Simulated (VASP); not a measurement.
# MnO (Cm) in VASP: single point with PBE

Aim: the single point of MnO with PBE.

Everything below comes from runs of VASP 6.6.1. Logs are shortened: lines on timing, memory, paths and dates and some standing lists are left out, and cuts for length are marked.

### 1 The crystal as given

It takes space group Cm (No. 8, monoclinic). Conventional cell: a = 5.943 Å, b = 3.434 Å, c = 3.440 Å, α = 90.00°, β = 125.23°, γ = 90.00°. Mn (site symmetry m) has 4 O at 2.10 Å as nearest neighbours. O (site symmetry m) is surrounded by 4 Mn at 2.10 Å.

The cell comes from a database or a generator and needn't be the stable form of this composition.

### 2 Single point, PBE, collinear spin, typed start

INCAR

```
PREC = Accurate ; ENCUT = 520
EDIFF = 1E-7 ; ISMEAR = -1
SIGMA = 0.1 ; LREAL = False
LASPH = True ; NELM = 150
ALGO = Normal ; ISIF = 2
LWAVE = False ; LCHARG = False
ISPIN = 2 ; MAGMOM = 4.5 0
LORBIT = 11 ; LMAXMIX = 4
GGA = PE ; NBANDS = 20
```

KPOINTS

```
regular mesh
0
Gamma
  8 8 7
```

POSCAR

```
MnO
1.0
    2.9712935166     -1.7169813801      0.0000000000
    2.9712935166      1.7169813801      0.0000000000
   -1.9846287531      0.0000000000      2.8103092467
Mn O
1 1
Direct
    0.5001990000      0.5001990000      0.5006650000
    0.7498025000      0.7498025000      0.2493360000
```

Potentials or basis: VASP PAW PBE potentials, release 64 (Mn_pv, O).

Run with:

```bash
> cat potpaw_PBE.64/Mn_pv/POTCAR potpaw_PBE.64/O/POTCAR > POTCAR
> mpirun -np 1 vasp_std > vasp.out
```

OUTCAR:

```text
PREC = Accurate
   ENCUT = 520
   EDIFF = 1E-7
   ISMEAR = -1
   LREAL = False
   LASPH = True
   NELM = 150
   ISIF = 2
   ISPIN = 2
   LORBIT = 11
   GGA = PE

 ion  position               nearest neighbor table
   1  0.500  0.500  0.501-   2 2.10   2 2.10   2 2.10   2 2.10
   2  0.750  0.750  0.249-   1 2.10   1 2.10   1 2.10   1 2.10

  LATTYP: Found a base centered monoclinic cell.
 ALAT       =     5.9425870332
 B/A-ratio  =     0.5778565364
 C/A-ratio  =     0.5789455757
 COS(beta)  =    -0.5768541066

  Lattice vectors:

 A1 = (   2.9712935166,  -1.7169813801,   0.0000000000)
 A2 = (   2.9712935166,   1.7169813801,   0.0000000000)
 A3 = (  -1.9846287531,   0.0000000000,   2.8103092467)

Analysis of symmetry for initial positions (statically):
=====================================================================
 Subroutine PRICEL returns:
 Original cell was already a primitive cell.

 Routine SETGRP: Setting up the symmetry group for a
 base centered monoclinic supercell.

 Subroutine GETGRP returns: Found  2 space group operations
 (whereof  2 operations were pure point group operations)
 out of a pool of  4 trial point group operations.

The static configuration has the point symmetry C_1h.

Analysis of symmetry for dynamics (positions and initial velocities):
=====================================================================
 Subroutine PRICEL returns:
 Original cell was already a primitive cell.

 Routine SETGRP: Setting up the symmetry group for a
 base centered monoclinic supercell.

 Subroutine GETGRP returns: Found  2 space group operations
 (whereof  2 operations were pure point group operations)
 out of a pool of  4 trial point group operations.

The dynamic configuration has the point symmetry C_1h.

Analysis of structural, dynamic, and magnetic symmetry:
=====================================================================
 Subroutine PRICEL returns:
 Original cell was already a primitive cell.

 Routine SETGRP: Setting up the symmetry group for a
 base centered monoclinic supercell.

 Subroutine GETGRP returns: Found  2 space group operations
 (whereof  2 operations were pure point group operations)
 out of a pool of  4 trial point group operations.

The overall configuration has the point symmetry C_1h.

 Subroutine INISYM returns: Found  2 space group operations
 (whereof  2 operations are pure point group operations),
 and found     1 'primitive' translations

----------------------------------------------------------------------------------------

                                     Primitive cell

  volume of cell :      28.6745

  direct lattice vectors                    reciprocal lattice vectors
     2.971293517 -1.716981380  0.000000000     0.168276879 -0.291208749  0.118836435
     2.971293517  1.716981380  0.000000000     0.168276879  0.291208749  0.118836435
    -1.984628753  0.000000000  2.810309247     0.000000000  0.000000000  0.355832726

  length of vectors
     3.431706605  3.431706605  3.440434471     0.356709605  0.356709605  0.355832726

  position of ions in fractional coordinates (direct lattice)
     0.500199000  0.500199000  0.500665000
     0.749802500  0.749802500  0.249336000

  ion indices of the primitive-cell ions
   primitive index   ion index
                 1           1
                 2           2

----------------------------------------------------------------------------------------

 KPOINTS: regular mesh

Automatic generation of k-mesh.
 Grid dimensions read from file:
 generate k-points for:    8    8    7

 Generating k-lattice:

  Cartesian coordinates                     Fractional coordinates (reciprocal lattice)
     0.021034610 -0.036401094  0.014854554     0.125000000  0.000000000  0.000000000
     0.021034610  0.036401094  0.014854554     0.000000000  0.125000000  0.000000000
     0.000000000  0.000000000  0.050833247     0.000000000  0.000000000  0.142857143

  Length of vectors
     0.044588701  0.044588701  0.050833247

  Shift w.r.t. Gamma in fractional coordinates (k-lattice)
     0.000000000  0.000000000  0.000000000

 Subroutine IBZKPT returns following result:
 ===========================================

 Found    129 irreducible k-points:

 Following reciprocal coordinates:
            Coordinates               Weight
  0.000000  0.000000  0.000000      1.000000
  0.125000  0.000000  0.000000      4.000000
  0.250000  0.000000  0.000000      4.000000
  0.375000  0.000000 -0.000000      4.000000
  0.500000  0.000000  0.000000      2.000000
  0.125000  0.125000  0.000000      2.000000
[... 16 lines left out ...]
  0.125000  0.000000  0.142857      4.000000
  0.250000  0.000000  0.142857      4.000000
 [... further k-points ...]
   k-points           NKPTS =    129   k-points in BZ     NKDIM =    129   number of bands    NBANDS=     20
   number of dos      NEDOS =    301   number of ions     NIONS =      2
   total plane-waves  NPLWV =  21952
   dimension x,y,z NGX =    28 NGY =   28 NGZ =   28
   dimension x,y,z NGXF=    56 NGYF=   56 NGZF=   56
   ions per type =               1   1
   NGX,Y,Z   is equivalent  to a cutoff of  13.56, 13.56, 13.53 a.u.
   NGXF,Y,Z  is equivalent  to a cutoff of  27.13, 27.13, 27.06 a.u.
 SYSTEM =  unknown system
   PREC   = accura    normal or accurate (medium, high low for compatibility)
   ISTART =      0    job   : 0-new  1-cont  2-samecut
   ICHARG =      2    charge: 1-file 2-atom 10-const
   ISPIN  =      2    spin polarized calculation?
   LNONCOLLINEAR =      F non collinear calculations
   LSORBIT =      F    spin-orbit coupling
   LASPH  =      T    aspherical Exc in radial PAW
   ENCUT  =  520.0 eV  38.22 Ry    6.18 a.u.   6.38  6.38  6.40*2*pi/ulx,y,z
   NELM   =    150;   NELMIN=  2; NELMDL= -5     # of ELM steps
   EDIFF  = 0.1E-06   stopping-criterion for ELM
   LREAL  =      F    real-space projection
   EDIFFG = 0.1E-05   stopping-criterion for IOM
   NSW    =      0    number of steps for IOM
   IBRION =     -1    ionic relax: 0-MD 1-quasi-New 2-CG
   NFREE  =      0    steps in history (QN), initial steepest desc. (CG)
   ISIF   =      2    stress and relaxation
   ISYM   =      2    0-nonsym 1-usesym 2-fastsym
   POTIM  = 0.5000    time-step for ionic-motion
   TEBEG  =    0.0;   TEEND  =   0.0 temperature during run
   PSTRESS=    0.0 pullay stress
   NELECT =      19.0000    total number of electrons
   NUPDOWN=      -1.0000    fix difference up-down
   EMIN   =  10.00;   EMAX   =-10.00  energy-range for DOS
   EFERMI =   0.00;   METHOD = LEGACY
   ISMEAR =    -1;   SIGMA  =   0.10  broadening in eV -4-tet -1-fermi 0-gaus
   EFERMI_NEDOS =   21; number of points for ismear=-14 and -15
   IALGO  =     38    algorithm
   IMIX   =      4    mixing-type and parameters
     AMIX     =   0.40;   BMIX     =  1.00
     AMIX_MAG =   1.60;   BMIX_MAG =  1.00
  volume/ion in A,a.u.               =      14.34        96.75
  Fermi-wavevector in a.u.,A,eV,Ry     =   1.427231  2.697076 27.714910  2.036988
  Thomas-Fermi vector in A             =   2.547423
   LORBIT       =     11    0 simple, 1 ext, 2 COOP (PROOUT), +10 PAW based schemes
   GGA     = PE    functional components
   LHFCALC =     F    Hartree Fock is set to
   AEXX    =    0.0000 exact exchange contribution
   IVDW    =     0    specifies the selected vdW correction
   LEPSILON=     F    determine dielectric tensor
   LRPA    =     F    only Hartree local field effects (RPA)
 spin polarized calculation
  energy-cutoff  :      520.00
  volume of cell :       28.67
 maximum number of plane-waves:       783
 NGX is ok and might be reduce to    28
   NGX = 13   NGY = 13   NGZ = 13

 number of electron      19.0000010 magnetization       4.9896895

 Free energy of the ion-electron system (eV)
  ---------------------------------------------------
  ext. energy  EPLUGINS =         0.00000000
  ---------------------------------------------------
  free energy    TOTEN  =       -16.40796038 eV

  energy without entropy =      -16.39847809  energy(sigma->0) =      -16.40321923

 E-fermi :   4.9140     XC(G=0): -10.1928

 val. band max:        4.9006389303   @ k =   0.1250   0.0000   0.0000
 cond. band min:       4.9318026356   @ k =  -0.1250  -0.1250   0.1429
 fundamental gap:      0.0311637053
 Fermi energy:         4.9140072832

 spin component 1

 k-point     1 :       0.0000    0.0000    0.0000
  band No.  band energies     occupation
      1     -45.5554      1.00000
      2     -45.5547      1.00000
      3     -45.5540      1.00000
      4     -14.3798      1.00000
      5      -0.8118      1.00000
      6      -0.8000      1.00000
[... 12 lines left out ...]
     19      21.6537      0.00000
     20      21.7827      0.00000
[... 507 lines left out ...]
 k-point    24 :       0.2500    0.0000    0.1429
  band No.  band energies     occupation
      1     -45.5695      1.00000
      2     -45.5598      1.00000
      3     -45.5575      1.00000
      4     -14.0756      1.00000
      5      -1.3914      1.00000
      6      -0.6404      1.00000
[... 12 lines left out ...]
     19      23.0528      0.00000
     20      25.9485      0.00000

 [... further k-points ...]

 spin component 2

 k-point     1 :       0.0000    0.0000    0.0000
  band No.  band energies     occupation
      1     -40.7992      1.00000
      2     -40.7986      1.00000
      3     -40.7977      1.00000
      4     -13.9711      1.00000
      5       0.4928      1.00000
      6       0.5069      1.00000
[... 12 lines left out ...]
     19      23.2230      0.00000
     20      23.2424      0.00000
[... 507 lines left out ...]
 k-point    24 :       0.2500    0.0000    0.1429
  band No.  band energies     occupation
      1     -40.8187      1.00000
      2     -40.8053      1.00000
      3     -40.8021      1.00000
      4     -13.6761      1.00000
      5      -0.4544      1.00000
      6       0.4675      1.00000
[... 12 lines left out ...]
     19      24.4251      0.00000
     20      27.2469      0.00000

 [... further k-points ...]

------------------------ aborting loop because EDIFF is reached ----------------------------------------

  FORCE on cell =-STRESS in cart. coord.  units (eV):
  Direction    XX          YY          ZZ          XY          YZ          ZX
  --------------------------------------------------------------------------------------
  -------------------------------------------------------------------------------------
  Total       -0.6521436     -0.6541733     -0.6888017      0.0000000      0.0000000      0.0043790
  in kB      -36.4383365    -36.5517496    -38.4865989      0.0000000      0.0000000      0.2446759
  external PRESSURE =     -37.1588950 kB  Pullay stress =       0.0000000 kB

 VOLUME and BASIS-vectors are now :
 -----------------------------------------------------------------------------
  energy-cutoff  :      520.00
  volume of cell :       28.67
      direct lattice vectors                 reciprocal lattice vectors
     2.971293517 -1.716981380  0.000000000     0.168276879 -0.291208749  0.118836435
     2.971293517  1.716981380  0.000000000     0.168276879  0.291208749  0.118836435
    -1.984628753  0.000000000  2.810309247     0.000000000  0.000000000  0.355832726

 POSITION                                       TOTAL-FORCE (eV/Angst)
 -----------------------------------------------------------------------------------
      1.97884      0.00000      1.40702         0.001538      0.000000     -0.000279
      3.96093      0.00000      0.70071        -0.001538      0.000000      0.000279
 -----------------------------------------------------------------------------------
    total drift:                                0.000025      0.000000     -0.000228

  FREE ENERGIE OF THE ION-ELECTRON SYSTEM (eV)
  ---------------------------------------------------
  free  energy   TOTEN  =       -16.4079603842 eV

  energy  without entropy=      -16.3984780855  energy(sigma->0) =      -16.40321923

 total charge

# of ion       s       p       d       tot
------------------------------------------
    1        0.225   6.196   4.919  11.340
    2        1.554   3.423   0.000   4.977
--------------------------------------------------
tot          1.779   9.619   4.919  16.317

 magnetization (x)

# of ion       s       p       d       tot
------------------------------------------
    1        0.037   0.054   4.340   4.431
    2        0.018   0.163   0.000   0.182
--------------------------------------------------
tot          0.055   0.217   4.340   4.613
```

Run time: 1.7 min. Hardware: 1 thread of Intel Xeon 6975P-C (Granite Rapids), shared host; peak memory 0.24 GiB.

Results:

```yaml
Free_energy: -16.4080 eV
Pressure: -3.7 GPa
Band_gap_on_the_k_mesh: none (metal or under the smearing width)
Net_moment: 4.99 μB per cell
Site_moments: Mn +4.43; O +0.18 μB
Valence_electrons_inside_the_program's_atomic_spheres: Mn 11.34; O 4.98
```

Levels at points of the mesh, in eV from the Fermi level:
Spin up:
```csv
k point,band 10,band 11,band 12,band 13,band 14,band 15
"(0.00, 0.00, 0.00)",-1.41,-0.04,-0.04,-0.03,11.73,11.80
"(0.50, 0.00, 0.00)",-2.50,-0.83,-0.82,3.77,5.07,11.25
"(0.50, 0.50, 0.00)",-2.06,-1.78,-1.78,3.66,7.52,9.20
```
Spin down:
```csv
k point,band 5,band 6,band 7,band 8,band 9,band 10
"(0.00, 0.00, 0.00)",-4.42,-4.41,-4.40,-0.02,1.58,1.58
"(0.50, 0.00, 0.00)",-5.70,-4.26,-4.25,1.42,1.72,1.73
"(0.50, 0.50, 0.00)",-5.70,-4.17,-4.16,0.35,1.65,2.03
```

Caveat: a cell with one magnetic atom can't hold antiferromagnetic order, which such compounds often take; semilocal functionals often make such compounds metallic where correlation or magnetic order opens a gap, which also shifts bond lengths. With open d or f shells a metallic result of PBE can be an artefact of self-interaction; +U or a hybrid may open a gap.
